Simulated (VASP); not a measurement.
# MoPd2 (Immm) in VASP: notebook, part 2 of 2

VASP 6.6.1.

### Step 4. Single point, PBEsol (15.15 Å³/atom)

This run uses another cell than the first one, of 15.15 Å³/atom.

Contents of INCAR:

```
PREC = Accurate
ENCUT = 520
EDIFF = 1E-6
ISMEAR = -1
SIGMA = 0.05
LREAL = False
LASPH = True
NELM = 80
ALGO = Fast
ISIF = 2
LWAVE = False
LCHARG = False
GGA = PS
NBANDS = 24
```

Contents of KPOINTS:

```
regular mesh
0
Gamma
  12 12 12
```

Contents of POSCAR:

```
MoPd2
1.0
   -1.3826329024      1.9850949684      4.1410542870
    1.3826329024     -1.9850949684      4.1410542870
    1.3826329024      1.9850949684     -4.1410542870
Pd Mo
2 1
Direct
    0.6652031200      0.6652031200      0.0000000000
    0.3347968800      0.3347968800      0.0000000000
    0.0000000000      0.0000000000      0.0000000000
```

Potentials or basis: VASP PAW PBE potentials, release 64 (Pd, Mo_sv).

Launch:

```
$ cat potpaw_PBE.64/Pd/POTCAR potpaw_PBE.64/Mo_sv/POTCAR > POTCAR
$ mpirun -np 1 vasp_std > vasp.out
```

OUTCAR:

```text
PREC = Accurate
   ENCUT = 520
   EDIFF = 1E-6
   ISMEAR = -1
   LREAL = False
   LASPH = True
   NELM = 80
   ISIF = 2
   GGA = PS

 ion  position               nearest neighbor table
   1  0.665  0.665  0.000-   2 2.74   3 2.77   3 2.78   3 2.78   3 2.78   3 2.78   2 2.80   2 2.80
                             2 2.80   2 2.80
   2  0.335  0.335  0.000-   1 2.74   3 2.77   3 2.78   3 2.78   3 2.78   3 2.78   1 2.80   1 2.80
                             1 2.80   1 2.80
   3  0.000  0.000  0.000-   1 2.77   2 2.77   1 2.78   2 2.78   1 2.78   1 2.78   1 2.78   2 2.78
                             2 2.78   2 2.78

  LATTYP: Found a body centered orthorhombic cell.
 ALAT       =     2.7652658048
 B/A-ratio  =     1.4357353748
 C/A-ratio  =     2.9950497199

  Lattice vectors:

 A1 = (  -1.3826329024,   1.9850949684,   4.1410542870)
 A2 = (   1.3826329024,  -1.9850949684,   4.1410542870)
 A3 = (   1.3826329024,   1.9850949684,  -4.1410542870)

Analysis of symmetry for initial positions (statically):
=====================================================================
 Subroutine PRICEL returns:
 Original cell was already a primitive cell.

 Routine SETGRP: Setting up the symmetry group for a
 body centered orthorhombic supercell.

 Subroutine GETGRP returns: Found  8 space group operations
 (whereof  8 operations were pure point group operations)
 out of a pool of  8 trial point group operations.

The static configuration has the point symmetry D_2h.

Analysis of symmetry for dynamics (positions and initial velocities):
=====================================================================
 Subroutine PRICEL returns:
 Original cell was already a primitive cell.

 Routine SETGRP: Setting up the symmetry group for a
 body centered orthorhombic supercell.

 Subroutine GETGRP returns: Found  8 space group operations
 (whereof  8 operations were pure point group operations)
 out of a pool of  8 trial point group operations.

The dynamic configuration has the point symmetry D_2h.

 Subroutine INISYM returns: Found  8 space group operations
 (whereof  8 operations are pure point group operations),
 and found     1 'primitive' translations

----------------------------------------------------------------------------------------

                                     Primitive cell

  volume of cell :      45.4631

  direct lattice vectors                    reciprocal lattice vectors
    -1.382632902  1.985094968  4.141054287     0.000000000  0.251877118  0.120742199
     1.382632902 -1.985094968  4.141054287     0.361628889  0.000000000  0.120742199
     1.382632902  1.985094968 -4.141054287     0.361628889  0.251877118  0.000000000

  length of vectors
     4.795894743  4.795894743  4.795894743     0.279321967  0.381253369  0.440701187

  position of ions in fractional coordinates (direct lattice)
     0.665203120  0.665203120  0.000000000
     0.334796880  0.334796880  0.000000000
     0.000000000  0.000000000  0.000000000

  ion indices of the primitive-cell ions
   primitive index   ion index
                 1           1
                 2           2
                 3           3

----------------------------------------------------------------------------------------

 KPOINTS: regular mesh

Automatic generation of k-mesh.
 Grid dimensions read from file:
 generate k-points for:   12   12   12

 Generating k-lattice:

  Cartesian coordinates                     Fractional coordinates (reciprocal lattice)
     0.000000000  0.020989760  0.010061850     0.083333333  0.000000000 -0.000000000
     0.030135741  0.000000000  0.010061850     0.000000000  0.083333333  0.000000000
     0.030135741  0.020989760  0.000000000    -0.000000000  0.000000000  0.083333333

  Length of vectors
     0.023276831  0.031771114  0.036725099

  Shift w.r.t. Gamma in fractional coordinates (k-lattice)
     0.000000000  0.000000000  0.000000000

 Subroutine IBZKPT returns following result:
 ===========================================

 Found    280 irreducible k-points:

 Following reciprocal coordinates:
            Coordinates               Weight
  0.000000  0.000000  0.000000      1.000000
  0.083333 -0.000000  0.000000      4.000000
  0.166667  0.000000  0.000000      4.000000
  0.250000 -0.000000  0.000000      4.000000
  0.333333 -0.000000  0.000000      4.000000
  0.416667 -0.000000  0.000000      4.000000
[... 16 lines left out ...]
  0.250000  0.166667  0.000000      8.000000
  0.333333  0.166667  0.000000      8.000000
 [... further k-points ...]
   k-points           NKPTS =    280   k-points in BZ     NKDIM =    280   number of bands    NBANDS=     24
   number of dos      NEDOS =    301   number of ions     NIONS =      3
   total plane-waves  NPLWV =  46656
   dimension x,y,z NGX =    36 NGY =   36 NGZ =   36
   dimension x,y,z NGXF=    72 NGYF=   72 NGZF=   72
   ions per type =               2   1
   NGX,Y,Z   is equivalent  to a cutoff of  12.48, 12.48, 12.48 a.u.
   NGXF,Y,Z  is equivalent  to a cutoff of  24.96, 24.96, 24.96 a.u.
 SYSTEM =  unknown system
   PREC   = accura    normal or accurate (medium, high low for compatibility)
   ISTART =      0    job   : 0-new  1-cont  2-samecut
   ICHARG =      2    charge: 1-file 2-atom 10-const
   ISPIN  =      1    spin polarized calculation?
   LNONCOLLINEAR =      F non collinear calculations
   LSORBIT =      F    spin-orbit coupling
   LASPH  =      T    aspherical Exc in radial PAW
   ENCUT  =  520.0 eV  38.22 Ry    6.18 a.u.   8.92  8.92  8.92*2*pi/ulx,y,z
   NELM   =     80;   NELMIN=  2; NELMDL= -5     # of ELM steps
   EDIFF  = 0.1E-05   stopping-criterion for ELM
   LREAL  =      F    real-space projection
   EDIFFG = 0.1E-04   stopping-criterion for IOM
   NSW    =      0    number of steps for IOM
   IBRION =     -1    ionic relax: 0-MD 1-quasi-New 2-CG
   NFREE  =      0    steps in history (QN), initial steepest desc. (CG)
   ISIF   =      2    stress and relaxation
   ISYM   =      2    0-nonsym 1-usesym 2-fastsym
   POTIM  = 0.5000    time-step for ionic-motion
   TEBEG  =    0.0;   TEEND  =   0.0 temperature during run
   PSTRESS=    0.0 pullay stress
   NELECT =      34.0000    total number of electrons
   NUPDOWN=      -1.0000    fix difference up-down
   EMIN   =  10.00;   EMAX   =-10.00  energy-range for DOS
   EFERMI =   0.00;   METHOD = LEGACY
   ISMEAR =    -1;   SIGMA  =   0.05  broadening in eV -4-tet -1-fermi 0-gaus
   EFERMI_NEDOS =   21; number of points for ismear=-14 and -15
   IALGO  =     68    algorithm
   IMIX   =      4    mixing-type and parameters
     AMIX     =   0.40;   BMIX     =  1.00
     AMIX_MAG =   1.60;   BMIX_MAG =  1.00
  volume/ion in A,a.u.               =      15.15       102.27
  Fermi-wavevector in a.u.,A,eV,Ry     =   1.485986  2.808107 30.043772  2.208155
  Thomas-Fermi vector in A             =   2.599329
   LORBIT       =      0    0 simple, 1 ext, 2 COOP (PROOUT), +10 PAW based schemes
   GGA     = PS    functional components
   LHFCALC =     F    Hartree Fock is set to
   AEXX    =    0.0000 exact exchange contribution
   IVDW    =     0    specifies the selected vdW correction
   LEPSILON=     F    determine dielectric tensor
   LRPA    =     F    only Hartree local field effects (RPA)
 non-spin polarized calculation
 RMM-DIIS sequential band-by-band and
  energy-cutoff  :      520.00
  volume of cell :       45.46
 maximum number of plane-waves:      1245
   NGX = 17   NGY = 17   NGZ = 17

 number of electron      33.9999998 magnetization

 Free energy of the ion-electron system (eV)
  ---------------------------------------------------
  ext. energy  EPLUGINS =         0.00000000
  ---------------------------------------------------
  free energy    TOTEN  =       -24.08101692 eV

  energy without entropy =      -24.06188365  energy(sigma->0) =      -24.07145028

 E-fermi :  10.9247     XC(G=0): -13.4096

 val. band max:       10.9198432182   @ k =  -0.1667   0.4167   0.0000
 cond. band min:      10.9262270050   @ k =  -0.0833   0.2500   0.0833
 fundamental gap:      0.0063837867
 Fermi energy:        10.9247462947

 k-point     1 :       0.0000    0.0000    0.0000
  band No.  band energies     occupation
      1     -50.3858      2.00000
      2     -24.5312      2.00000
      3     -24.4777      2.00000
      4     -23.9310      2.00000
      5       3.2506      2.00000
      6       5.9694      2.00000
[... 16 lines left out ...]
     23      19.5069      0.00000
     24      20.4880      0.00000
[... 598 lines left out ...]
      2     -24.5080      2.00000
      3     -24.4684      2.00000
      4     -24.1445      2.00000
      5       5.4825      2.00000
      6       5.6943      2.00000
[... 16 lines left out ...]
     23      19.4210      0.00000
     24      23.3621      0.00000

 [... further k-points ...]
[... 5 lines left out ...]
  --------------------------------------------------------------------------------------
  -------------------------------------------------------------------------------------
  Total       -2.6243248     -2.7460766     -2.7742260     -0.0000000      0.0000000      0.0000000
  in kB      -92.4845245    -96.7752139    -97.7672350     -0.0000000      0.0000000      0.0000000
  external PRESSURE =     -95.6756578 kB  Pullay stress =       0.0000000 kB

 VOLUME and BASIS-vectors are now :
 -----------------------------------------------------------------------------
  energy-cutoff  :      520.00
  volume of cell :       45.46
      direct lattice vectors                 reciprocal lattice vectors
    -1.382632902  1.985094968  4.141054287     0.000000000  0.251877118  0.120742199
     1.382632902 -1.985094968  4.141054287     0.361628889  0.000000000  0.120742199
     1.382632902  1.985094968 -4.141054287     0.361628889  0.251877118  0.000000000

 POSITION                                       TOTAL-FORCE (eV/Angst)
 -----------------------------------------------------------------------------------
      0.00000      0.00000      5.50928        -0.000000     -0.000000     -0.037892
      0.00000      0.00000      2.77282        -0.000000      0.000000      0.037892
      0.00000      0.00000      0.00000         0.000000     -0.000000     -0.000000
 -----------------------------------------------------------------------------------
    total drift:                                0.000000      0.000000      0.000000

  FREE ENERGIE OF THE ION-ELECTRON SYSTEM (eV)
  ---------------------------------------------------
  free  energy   TOTEN  =       -24.0810169202 eV

  energy  without entropy=      -24.0618836459  energy(sigma->0) =      -24.07145028
```

OSZICAR:

```text
N       E                     dE             d eps       ncg     rms          rms(c)
DAV:   1     0.249156174830E+03    0.24916E+03   -0.18059E+04 13440   0.143E+03
DAV:   2    -0.206859081425E+02   -0.26984E+03   -0.25759E+03 15464   0.371E+02
DAV:   3    -0.259980808088E+02   -0.53122E+01   -0.52523E+01 15648   0.559E+01
DAV:   4    -0.260304072675E+02   -0.32326E-01   -0.32323E-01 15480   0.430E+00
DAV:   5    -0.260308657609E+02   -0.45849E-03   -0.45849E-03 16288   0.548E-01    0.177E+01
RMM:   6    -0.242253833022E+02    0.18055E+01   -0.37241E+00 13515   0.139E+01    0.550E+00
RMM:   7    -0.241152770040E+02    0.11011E+00   -0.71551E-01 14159   0.515E+00    0.254E+00
RMM:   8    -0.240977975847E+02    0.17479E-01   -0.10439E-01 14318   0.211E+00    0.158E+00
RMM:   9    -0.240842955711E+02    0.13502E-01   -0.30277E-02 13962   0.127E+00    0.428E-01
RMM:  10    -0.240809647685E+02    0.33308E-02   -0.58001E-03 14641   0.521E-01    0.101E-01
RMM:  11    -0.240810138190E+02   -0.49050E-04   -0.69500E-04 15195   0.174E-01    0.578E-02
RMM:  12    -0.240810154504E+02   -0.16314E-05   -0.13012E-04 15460   0.719E-02    0.199E-02
RMM:  13    -0.240810172498E+02   -0.17994E-05   -0.27291E-05 15439   0.331E-02    0.105E-02
RMM:  14    -0.240810169202E+02    0.32961E-06   -0.74294E-06 13252   0.155E-02
   1 F= -.24081017E+02 E0= -.24071450E+02  d E =-.191333E-01
```

It took 10 min on 1 thread of Intel Xeon 8259CL, shared host; peak memory 0.43 GiB.

What came out:

```yaml
Free_energy: -24.0810 eV
Pressure: -9.6 GPa
Largest_force: 0.038 eV/Å
Band_gap_on_the_k_mesh: zero (bands 17 and 18 overlap by 2.05 eV)
```

Forces on the atoms (eV/Å):
```
Pd   0.000  0.000 -0.038
Pd   0.000  0.000  0.038
Mo   0.000  0.000  0.000
```

Stress tensor (GPa, compression positive):
```
-9.25  0.00  0.00
 0.00 -9.68  0.00
 0.00  0.00 -9.78
```

Caveat: the cell stands under tension; the PAW data sets were made with another functional, which shifts forces and pressure a little.

### Step 5. Overview

| cell | gap on the mesh (eV) | pressure (GPa) | largest force (eV/Å) |
| --- | --- | --- | --- |
| a = 4.732 Å, angles 146.5, 131.1, 60.6°, 3 atoms | none | -0.6 | - |
| a = 4.764 Å, angles 146.5, 131.1, 60.6°, 3 atoms | none | -5.4 | 0.02 |
| a = 4.796 Å, angles 146.5, 131.1, 60.6°, 3 atoms | none | -9.6 | 0.04 |

Alike in all rows: task single point; level PBEsol; potentials or basis VASP PAW PBE potentials, release 64 (Pd, Mo_sv); no spin polarisation; k mesh 12 × 12 × 12; cutoff (eV) 520; smearing fermi-dirac 0.05 eV.

Caveats: the PAW data sets were made with another functional, which shifts forces and pressure a little; the cell stands under tension (at least some runs).

Total energies depend on the potentials used, so only differences within one code and one set of settings carry meaning.
